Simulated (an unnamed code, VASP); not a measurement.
**ZrN in two plane-wave programs**

One calculation is typed for both programs; each brings its own data sets. How far apart do they land? The cell is taken from a series of runs on this material, whose earlier steps may have relaxed, scaled, displaced or heated it; both programs get it as it stands.

Calculated with the unnamed code; plane waves, with VASP 6.6.1 beside it; PBE.

## 1. Set-up

The structure is cubic, space group Fm-3m (No. 225). Conventional cell: a = 4.595 Å, b = 4.595 Å, c = 4.595 Å, α = 90.00°, β = 90.00°, γ = 90.00°. Nearest to Zr lie 6 N at 2.30 Å. N has 6 Zr at 2.30 Å nearest. Farther neighbours and most contacts between anions are not listed.

Coordinates:

```xyz
2
Lattice="0.0000 2.2973 2.2973 2.2973 0.0000 2.2973 2.2973 2.2973 0.0000" Properties=species:S:1:pos:R:3 pbc="T T T"
Zr    2.2973    2.2973    2.2973
N     0.0000    0.0000    0.0000
```

## 2. VASP: relaxation of cell and atoms, PBE

The relaxed volume is the usual yardstick between codes: in a stiff, nearly cubic crystal its relative difference is about their pressure difference at one cell divided by the bulk modulus.

Lines of VASP's logs that name or quote its potential files are left out.

The input, INCAR:

```
SYSTEM = ZrN
PREC = Accurate
ENCUT = 600
EDIFF = 1E-07
NELM = 120
ISMEAR = 1
SIGMA = 0.2
LREAL = .FALSE.
ALGO = Normal
GGA = PE
NBANDS = 14
LASPH = .TRUE.
LORBIT = 11
LWAVE = .FALSE.
LCHARG = .FALSE.
ISIF = 3
IBRION = 2
NSW = 80
EDIFFG = -0.005
GGA_COMPAT = .FALSE.
NELMIN = 4
KPAR = 2
```

The input, POSCAR:

```
ZrN
1.0
    0.0000000000      2.2973040000      2.2973040000
    2.2973040000      0.0000000000      2.2973040000
    2.2973040000      2.2973040000      0.0000000000
Zr N
1 1
Direct
    0.5000000000      0.5000000000      0.5000000000
    0.0000000000      0.0000000000      0.0000000000
```

The input, KPOINTS:

```
Automatic mesh
0
Gamma
20 20 20
0 0 0
```

The projector-augmented-wave data sets are Zr_sv and N (PBE family, release 64).

Command:

```sh
$ mpirun -np 2 vasp_std
```

Numbers of over 12 decimals in the logs are rounded to 6 here.

Output:

```text
[banner, memory and clock lines left out]
running    2 mpi-ranks, on    1 nodes
 distrk:  each k-point on    1 cores,    2 groups
 distr:  one band on    1 cores,    1 groups

 POSCAR found type information on POSCAR ZrN
 POSCAR found :  2 types and       2 ions
 LDA part: xc-table for (Slater+PW92), standard interpolation
 POSCAR, INCAR and KPOINTS ok, starting setup
 FFT: planning ... GRIDC
 FFT: planning ... GRID_SOFT
 FFT: planning ... GRID
 WAVECAR not read
 entering main loop
       N       E                     dE             d eps       ncg     rms          rms(c)
DAV:   1     0.124202336420E+03    0.12420E+03   -0.97075E+03  7176   0.133E+03
DAV:   2    -0.163247483782E+02   -0.14053E+03   -0.13230E+03  9244   0.352E+02
DAV:   3    -0.237593798370E+02   -0.74346E+01   -0.73720E+01 11934   0.744E+01
DAV:   4    -0.238403232081E+02   -0.80943E-01   -0.80903E-01  8506   0.596E+00
DAV:   5    -0.238414081491E+02   -0.10849E-02   -0.10849E-02  9530   0.517E-01    0.215E+01
DAV:   6    -0.205026401351E+02    0.33388E+01   -0.92005E+00  8308   0.297E+01    0.794E+00
DAV:   7    -0.203997692933E+02    0.10287E+00   -0.77530E-01  8456   0.784E+00    0.669E+00
DAV:   8    -0.203900593568E+02    0.97099E-02   -0.29924E-01  8340   0.516E+00    0.381E+00
DAV:   9    -0.203720854688E+02    0.17974E-01   -0.75393E-02  8104   0.253E+00    0.996E-01
DAV:  10    -0.203719606081E+02    0.12486E-03   -0.16762E-03  9428   0.482E-01    0.373E-01
DAV:  11    -0.203718538259E+02    0.10678E-03   -0.62419E-04  8218   0.239E-01    0.756E-02
DAV:  12    -0.203718468319E+02    0.69941E-05   -0.16383E-05  8898   0.344E-02    0.373E-03
DAV:  13    -0.203718465640E+02    0.26784E-06   -0.26613E-07  8406   0.526E-03    0.100E-03
DAV:  14    -0.203718465436E+02    0.20382E-07   -0.12195E-08  4478   0.135E-03
   1 F= -.20371847E+02 E0= -.20371732E+02  d E =-.203718E+02
 curvature:   0.00 expect dE= 0.000E+00 dE for cont linesearch  0.000E+00
 trial: gam= 0.00000 g(F)=  0.136E-60 g(S)=  0.305E-04 ort = 0.000E+00 (trialstep = 0.100E+01)
 search vector abs. value=  0.305E-04
 bond charge predicted
       N       E                     dE             d eps       ncg     rms          rms(c)
DAV:   1    -0.203720625709E+02   -0.21601E-03   -0.75989E-03  7522   0.910E-01    0.192E-01
DAV:   2    -0.203718694512E+02    0.19312E-03   -0.43844E-04  8560   0.228E-01    0.577E-02
DAV:   3    -0.203718314156E+02    0.38036E-04   -0.23641E-04 10530   0.125E-01    0.264E-02
DAV:   4    -0.203718338652E+02   -0.24497E-05   -0.35848E-06  8998   0.205E-02    0.137E-02
DAV:   5    -0.203718354013E+02   -0.15361E-05   -0.41955E-06 11390   0.107E-02    0.447E-03
DAV:   6    -0.203718349947E+02    0.40662E-06   -0.66884E-07 11472   0.508E-03    0.119E-03
DAV:   7    -0.203718349439E+02    0.50834E-07   -0.62782E-09  4130   0.956E-04
   2 F= -.20371835E+02 E0= -.20371721E+02  d E =0.115998E-04
 trial-energy change:    0.000012  1 .order    0.000011   -0.000030    0.000052
 step:   0.3563(harm=  0.3687)  dis= 0.00000  next Energy=   -20.371852 (dE=-0.540E-05)
 bond charge predicted
       N       E                     dE             d eps       ncg     rms          rms(c)
DAV:   1    -0.203719451836E+02   -0.11019E-03   -0.31457E-03  7534   0.585E-01    0.124E-01
DAV:   2    -0.203718618269E+02    0.83357E-04   -0.18054E-04  8512   0.146E-01    0.371E-02
DAV:   3    -0.203718456064E+02    0.16220E-04   -0.97850E-05 10512   0.804E-02    0.170E-02
DAV:   4    -0.203718481928E+02   -0.25863E-05   -0.14749E-06  9016   0.131E-02    0.889E-03
DAV:   5    -0.203718510193E+02   -0.28265E-05   -0.17231E-06 11386   0.683E-03    0.292E-03
DAV:   6    -0.203718518501E+02   -0.83075E-06   -0.28146E-07 10170   0.332E-03    0.736E-04
DAV:   7    -0.203718518806E+02   -0.30572E-07   -0.60221E-09  4040   0.785E-04
   3 F= -.20371852E+02 E0= -.20371737E+02  d E =-.533700E-05
 curvature:  -0.18 expect dE=-0.570E-08 dE for cont linesearch -0.570E-08
 trial: gam=-0.03085 g(F)=  0.684E-63 g(S)=  0.309E-07 ort = 0.971E-06 (trialstep = 0.871E+00)
 search vector abs. value=  0.131E-09
 reached required accuracy - stopping structural energy minimisation
```

OUTCAR, selected parts (step 2):

```text
ion  position               nearest neighbor table
   1  0.500  0.500  0.500-   2 2.30   2 2.30   2 2.30   2 2.30   2 2.30   2 2.30
   2  0.000  0.000  0.000-   1 2.30   1 2.30   1 2.30   1 2.30   1 2.30   1 2.30

  LATTYP: Found a face centered cubic cell.
 ALAT       =     4.5946080000

 Subroutine GETGRP returns: Found 48 space group operations
 (whereof 48 operations were pure point group operations)

The static configuration has the point symmetry O_h .

 Found    256 irreducible k-points:

   k-points           NKPTS =    256   k-points in BZ     NKDIM =    256   number of bands    NBANDS=     14

   dimension x,y,z NGX =    28 NGY =   28 NGZ =   28
   dimension x,y,z NGXF=    56 NGYF=   56 NGZF=   56

   ENCUT  =  600.0 eV  44.10 Ry    6.64 a.u.   6.49  6.49  6.49*2*pi/ulx,y,z

   NELECT =      17.0000    total number of electrons

 k-points in reciprocal lattice and weights: Automatic mesh
   0.00000000  0.00000000  0.00000000       0.000
   0.05000000  0.00000000  0.00000000       0.001
   0.10000000  0.00000000  0.00000000       0.001
   0.15000000  0.00000000  0.00000000       0.001
   0.20000000  0.00000000  0.00000000       0.001
   0.25000000  0.00000000  0.00000000       0.001
   0.30000000  0.00000000  0.00000000       0.001
   0.35000000  0.00000000  0.00000000       0.001
   0.40000000  0.00000000  0.00000000       0.001
[...]
-0.30000000  0.50000000  0.20000000       0.002
  -0.25000000  0.50000000  0.25000000       0.001

 average (electrostatic) potential at core
       1 -72.4587       2 -57.6593

 E-fermi :  11.9105

 k-point     1 :       0.0000    0.0000    0.0000
  band No.  band energies     occupation
    ...
      7       9.2313      2.00000
      8       9.2313      2.00000
      9      11.4843      2.01024
     10      11.4843      2.01024
     11      11.4843      2.01024
     12      13.4488     -0.00000
     13      13.4488     -0.00000
     14      14.6935     -0.00000

 k-point     2 :       0.0500    0.0000    0.0000
  band No.  band energies     occupation
    ...
      7       9.0776      2.00000
      8       9.0776      2.00000
      9      11.5632      2.03399
     10      11.5632      2.03399
     11      11.5673      2.03573
     12      13.6389     -0.00000
     13      13.6389     -0.00000
     14      14.8477     -0.00000

 k-point     3 :       0.1000    0.0000    0.0000
  band No.  band energies     occupation
    ...
      7       8.6992      2.00000
      8       8.6992      2.00000
      9      11.7419      2.00055
     10      11.7729      1.91116
     11      11.7729      1.91116
     12      14.1492     -0.00000
     13      14.1492     -0.00000
     14      15.2679     -0.00000

  Total        0.0006539      0.0006539      0.0006539      0.0000000      0.0000000      0.0000000
  in kB        0.0431841      0.0431841      0.0431841      0.0000000      0.0000000      0.0000000
  external PRESSURE =       0.0431841 kB  Pullay stress =       0.0000000 kB

  energy-cutoff  :      600.00
  volume of cell :       24.26
      direct lattice vectors                 reciprocal lattice vectors
     0.000000000  2.297709230  2.297709230    -0.217608039  0.217608039  0.217608039
     2.297709230 -0.000000000  2.297709230     0.217608039 -0.217608039  0.217608039
     2.297709230  2.297709230  0.000000000     0.217608039  0.217608039 -0.217608039

 POSITION                                       TOTAL-FORCE (eV/Angst)
 -----------------------------------------------------------------------------------
      2.29771      2.29771      2.29771        -0.000000      0.000000      0.000000
      0.00000      0.00000      0.00000         0.000000     -0.000000     -0.000000
 -----------------------------------------------------------------------------------
    total drift:                                0.000000      0.000000      0.000000

  FREE ENERGIE OF THE ION-ELECTRON SYSTEM (eV)
  ---------------------------------------------------
  free  energy   TOTEN  =       -20.3718518806 eV

  energy  without entropy=      -20.3715083627  energy(sigma->0) =      -20.37173737

 reached required accuracy - stopping structural energy minimisation

 total charge
# of ion       s       p       d       tot
------------------------------------------
    1        2.159   6.029   1.663   9.852
    2        1.239   2.462   0.000   3.701
--------------------------------------------------
tot          3.398   8.491   1.663  13.553

[... 3 further parts left out ...]
```

## 3. The unnamed code: relaxation of cell and atoms, PBE

The unnamed code runs on its default PAW (the set named soft_2) files.

The same cell, functional, mesh and smearing now go to the unnamed code, which takes its cutoff from its data sets.

The input, input.yaml:

```yaml
crystal:
  lattice:
    - [0.0, 2.2973039687, 2.2973039687]
    - [2.2973039687, 0.0, 2.2973039687]
    - [2.2973039687, 2.2973039687, 0.0]
  atoms:
    - { symbol: Zr, position: [0.5, 0.5, 0.5] }
    - { symbol: "N", position: [0.0, 0.0, 0.0] }
kpoints:
  mp_grid: { grid: [20, 20, 20] }
hamiltonian:
  xc: pbe
scf:
  occupations: { method: methfessel_paxton, width: 0.2 }
output:
  forces: true
  stress: true
  eigenvalues: true
relax:
  adjacent_minimum: "off"
  f_tol: 0.001
  max_steps: 60
  cell: { stress_tol: 0.01 }
```

Command:

```sh
$ dft run input.yaml --threads 4 --pin off --max-ram 7168MiB --backend cpu --events-out ev --progress --plain --runs-dir out
```

Output:

```text
Engine: dft, aarch64-unknown-linux-gnu
Pseudopotentials: kind: paw
Pseudopotential: Zr, paw, valence charge 12, recommended cutoff 420 eV (normal), Zr.paw
Pseudopotential: N, paw, valence charge 5, recommended cutoff 420 eV (normal), N.paw
Functional definition: PBE
  parameter kappa = 0.804
  parameter beta = 0.066725
  exchange = pbe_x(kappa = kappa, mu = beta*pi^2/3)
  correlation = pbe_c(beta = beta)
Crystal: 2 atoms, lattice volume = 24.249 Å³
Basis set: ecut = 420 eV, 459 PW (Γ), exchange–correlation on 48×48×48 points (8 copies of the dense FFT grid, shifted against one another)
Bands: 13, of which v1, the nominal top of the filled ones, is band 9 counted from 1 (8 counted from 0)
Symmetry: 48 space group operations
Space group: Fm-3m (ITA 225), of the structure as read, at distance tolerance 2.9e-5 Å
k-points: 256 of 8000
Non-local potential: Zr, projectors of the file, l = 0: 3, l = 1: 2, l = 2: 2, l = 3: 2
Non-local potential: N, projectors of the file, l = 0: 2, l = 1: 2, l = 2: 1
PAW form: soft (Blöchl's): semilocal exchange-correlation on the pseudo side does not see the compensation charge
PAW one-centre angular grid: Zr, 590 points (default); XC on 64 Gauss nodes
PAW one-centre angular grid: N, 110 points (default); XC on 64 Gauss nodes
Initial density: superposition of atomic densities (neutral atoms: chi_scale 0, normalization atom), corrected by the library's trained network
Initial wavefunctions: pseudopotential atomic-orbital guess
Functional: x = pbe(κ = 0.804, μ = 0.219515), c = pbe(β = 0.066725)
SCF iter   1: F=—  HF=-4571.310495 eV  |F-HF|=—  |Δ(HF+E_count)|=         —  Δρ=1.19e-3  dr2=3.87e-4  ethr=1.77e-3  ⟨swp⟩=5.0  Hψ=16084  notcnv=0
preconditioner: auto → none  [metal: Δε(μ)=0.015 eV  Ē_g=18.830 eV  σ=0.200 eV  W_gap=0.06  n_scr=8 (ndim 8)  ℏωp=29.2 eV  f_vac=0.000  D(μ)=0.71/eV (n_scr^D=0)  sad-step TF]
SCF iter   2: F=—  HF=-4571.310167 eV  |F-HF|=—  |Δ(HF+E_count)|=   3.28e-4  S|Δr|=    0.00e0  Δρ=7.68e-4  dr2=1.77e-4  ethr=2.28e-6  ⟨swp⟩=2.2  Hψ=6936  notcnv=0
SCF iter   3: F=—  HF=-4571.310166 eV  |F-HF|=—  |Δ(HF+E_count)|=   8.28e-7  S|Δr|=    0.00e0  Δρ=2.59e-4  dr2=1.34e-5  ethr=1.04e-6  ⟨swp⟩=2.1  Hψ=4123  notcnv=0
SCF iter   4: F=—  HF=-4571.310157 eV  |F-HF|=—  |Δ(HF+E_count)|=   9.37e-6  S|Δr|=    0.00e0  Δρ=5.85e-5  dr2=6.07e-7  ethr=7.88e-8  ⟨swp⟩=2.1  Hψ=5439  notcnv=0
SCF iter   5: F=-4571.310157 eV  HF=-4571.310157 eV  |F-HF|=1.23e-10  |Δ(HF+E_count)|=   9.68e-9  S|Δr|=    0.00e0  Δρ=1.01e-5  dr2=1.61e-8  ethr=5.88e-10  ⟨swp⟩=5.4  Hψ=15421  notcnv=0
SCF 1 converged in 5 iterations: F = -4571.310157 eV  dr2 = 1.61e-8
  greatest PAW one-centre occupation: 0.995 electrons in one spin orbital (limit 2), on the Zr atom at site 0 (counted from 0), in its partial waves of l = 0
relax step   1: F+E_penalty+E_count = -4571.31015706 eV  Δ(F+E_penalty+E_count) = +0.000e0 eV  max|allowed force component| = 2.271e-29 eV/Å  Δτ_max = 0.0000 Å  P = -0.005 GPa  Ω = 24.249 Å³  (5 SCF iters, dr2 threshold 1.00e-7 eV, accepted)
Initial density: handed on by an earlier stage of this run
Initial wavefunctions: pseudopotential atomic-orbital guess (no wavefunctions were taken with the density)
iter 1 solved again at ethr=2.94e-8 eV; its pass at ethr=3.10e-3 eV (dr2=5.00e-6 eV) is discarded
SCF iter   1: F=—  HF=-4571.310160 eV  |F-HF|=—  |Δ(HF+E_count)|=         —  Δρ=1.03e-5  dr2=1.70e-8  ethr=2.94e-8  ⟨swp⟩=3.1  Hψ=26388  notcnv=0
preconditioner: auto → none  [metal: Δε(μ)=0.014 eV  Ē_g=18.827 eV  σ=0.200 eV  W_gap=0.06  n_scr=8 (ndim 8)  ℏωp=29.2 eV  f_vac=0.000  D(μ)=0.71/eV (n_scr^D=0)]
SCF iter   2: F=—  HF=-4571.310157 eV  |F-HF|=—  |Δ(HF+E_count)|=   2.91e-6  S|Δr|=    0.00e0  Δρ=3.77e-6  dr2=1.62e-9  ethr=1.00e-10  ⟨swp⟩=2.3  Hψ=5525  notcnv=0
SCF iter   3: F=—  HF=-4571.310157 eV  |F-HF|=—  |Δ(HF+E_count)|=   2.42e-9  S|Δr|=    0.00e0  Δρ=6.95e-7  dr2=2.48e-11  ethr=9.50e-12  ⟨swp⟩=2.9  Hψ=5599  notcnv=0
SCF iter   4: F=-4571.310157 eV  HF=-4571.310157 eV  |F-HF|=0.00e0  |Δ(HF+E_count)|=  1.25e-10  S|Δr|=    0.00e0  Δρ=8.39e-8  dr2=4.53e-13  ethr=1.00e-12  ⟨swp⟩=3.2  Hψ=13991  notcnv=0
SCF 2 converged in 4 iterations: F = -4571.310157 eV  dr2 = 4.53e-13
relax step   2: F+E_penalty+E_count = -4571.31015707 eV  Δ(F+E_penalty+E_count) = -6.685e-9 eV  max|allowed force component| = 2.087e-29 eV/Å  Δτ_max = 0.0000 Å  P = -0.005 GPa  Ω = 24.249 Å³  stress off target by 4.95e-3 GPa  SCF on the basis re-selected at this cell (its energy is not comparable with the rows above)  (4 SCF iters)
basis re-selected at this cell: Δ(F+E_penalty+E_count) = -6.685e-9 eV, ΔP = -0.000 GPa vs the last step (what re-selecting the basis moved, of the pressure what is left beyond the Pulay correction that the steps carried, after the strain that the cell walked since its last selection, with what the two solves' SCF thresholds leave and, on support functions, any second-order correction that the steps lacked; it is no m [...]
SCF converged after 4 iterations
Stability not checked: this state was not tested for a lower state beside it, because cold or Methfessel-Paxton smearing, or corrected tetrahedra, fill the levels in a way that the test cannot read (fill_not_monotonic; see scf.lower_state_search)
Free energy (F): -4571.310157 eV
Harris-Foulkes:  -4571.310157 eV  (|F-HF|=0.00e0)
Internal energy: -4571.309812 eV  (E = F + TS)
E sigma→0 (E₀):  -4571.310071 eV
Entropy (-TS):   -0.000345 eV (-0.172 meV/atom)
Fermi energy:    17.593031 eV
--- Per-component energies (eV) ---
  E_band       = -27.947025
  E_kinetic    = 467.153482
  E_local      = -626.497668  (includes V_loc(G=0)·N_el)
  E_nonlocal   = 123.145079
  E_hartree    = 188.565230
  E_xc         = -224.168678
  E_vxc        = -270.613435  (∫ρ·V_xc dr)
  E_paw        = -3080.402864  (= ΣΔE_a)
  E_vpaw       = -98.265074  (= ΣTr[D̂ρ^β])
  E_aug_tail   = 0.000118  (compensation charges beyond the density's cutoff)
  E_ewald      = -1419.104512
  E_smearing   = -0.000345  (= −TS)
  E_closure    = -0.000000  (closes the sum)
  Σ components = -4571.310157   (vs F -4571.310157, Δ=0.00e0)
--- Forces (eV/Å), atoms counted from 1 ---
  atom   1  Zr     0.00000000    -0.00000000     0.00000000
  atom   2  N     -0.00000000     0.00000000    -0.00000000
  max |Σ_I F_I| component: 3.82e-29 eV/Å
--- Stress (GPa, compression-positive) ---
       -0.004948       0.000000       0.000000
        0.000000      -0.004948       0.000000
        0.000000       0.000000      -0.004948
  P = ⅓ Tr σ = -0.0049 GPa (-0.049 kbar)
--- Band table (eV; the first three rows and the last of 256) ---
  k-point 0: bands = [... 5 lower, 14.9146, 14.9146, 14.9146, 17.1670, 17.1670, 17.1670, 19.1331, 19.1331]
  k-point 1: bands = [... 5 lower, 14.6847, 14.7591, 14.7591, 17.2460, 17.2460, 17.2501, 19.3233, 19.3233]
  k-point 2: bands = [... 5 lower, 14.1258, 14.3799, 14.3799, 17.4246, 17.4556, 17.4556, 19.8337, 19.8337]
  k-point 255: bands = [... 5 lower, 12.1541, 12.8260, 12.8260, 18.5760, 18.5760, 22.0591, 22.1235, 23.4282]
--- Relaxed structure (1 steps of the walk, 1 accepted, 1 SCFs on fresh bases) ---
  F+E_penalty+E_count = -4571.31015707 eV   max|allowed force component| = 2.087e-29 eV/Å   (the final SCF, on the basis selected at the relaxed cell)
  cell:  # Å, volume = 24.2485 Å³
    - [0.0, 2.2973039687, 2.2973039687]
    - [2.2973039687, 0.0, 2.2973039687]
    - [2.2973039687, 2.2973039687, 0.0]
  atoms:
    - { symbol: Zr, position: [0.5, 0.5, 0.5] }
    - { symbol: N, position: [0.0, 0.0, 0.0] }
```

The job ended after 2.9 s (4 threads of Arm Neoverse V2, shared host; peak memory 0.39 GiB).

## 4. Comparison

Known differences besides the potentials themselves: the cutoff is 420 eV in the unnamed code and 600 eV in VASP; the unnamed code adds a Pulay correction to the stress that steers its cell, VASP none. Total energies have different zeros and are not compared.

Compared:

| quantity | unnamed code | VASP | difference |
| --- | --- | --- | --- |
| volume (Å³) | 24.25 | 24.26 | -0.05 % |
| edge a after relaxation, in the typed setting (Å) | 3.249 | 3.249 | -0.02 % |

(Part 1 of 2 ends here.)

[Lines on the potential files, build, host, timing and source positions are cut from VASP's logs without a mark.]

[Logs are printed without paths, hosts, clocks, repeated set-up lines and the standing remarks that a program may print on its own settings, such as how far it seeks lower states.]

[Hosts, paths, dates, database ids (printed as entryN), source tags and the programs' standing remarks are cut or masked in the printed files.]

[VASP runs that did not converge can be left out without a line of their own.]
